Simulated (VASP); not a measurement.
HgPt, 2 atoms in the cell. The structure is tetragonal, space group P4/mmm (No. 123). The conventional cell has a = 2.971 Å, b = 2.971 Å, c = 3.825 Å, α = 90.00°, β = 90.00°, γ = 90.00°. Hg (site symmetry 4/mmm) is surrounded by 8 Pt at 2.84 Å and 4 Hg at 2.97 Å. Pt (site symmetry 4/mmm) has 8 Hg at 2.84 Å and 4 Pt at 2.97 Å as nearest neighbours. 

```yaml
Program: VASP 6.6.1
Task: single point
Functional: PBE
Potentials_or_basis: VASP PAW PBE potentials, release 64 (Hg, Pt)
Cutoff: 900 eV
k_mesh: 19 × 19 × 15
Occupations: methfessel-paxton, width 0.1 eV
Spin: no spin polarisation
Further_INCAR_settings: ADDGRID = False; ALGO = Normal; EDIFF = 1e-08; NBANDS = 18
```

Potentials or basis: VASP PAW PBE potentials, release 64 (Hg, Pt).

Launch:

```sh
$ cat potpaw_PBE.64/Hg/POTCAR potpaw_PBE.64/Pt/POTCAR > POTCAR
$ mpirun -np 1 vasp_std > vasp.out
```

Hardware: 1 thread of Intel(R) Xeon(R) Platinum 8175M CPU @ 2.50GHz (Skylake/Cascade Lake), on a shared host.

Task: Estimate the wall time of this run.

Result: It took 11 min on 1 thread of Intel(R) Xeon(R) Platinum 8175M CPU @ 2.50GHz (Skylake/Cascade Lake), with other jobs on the host, peak memory 0.7 GiB. Counts: scf iterations 14, k points 440.
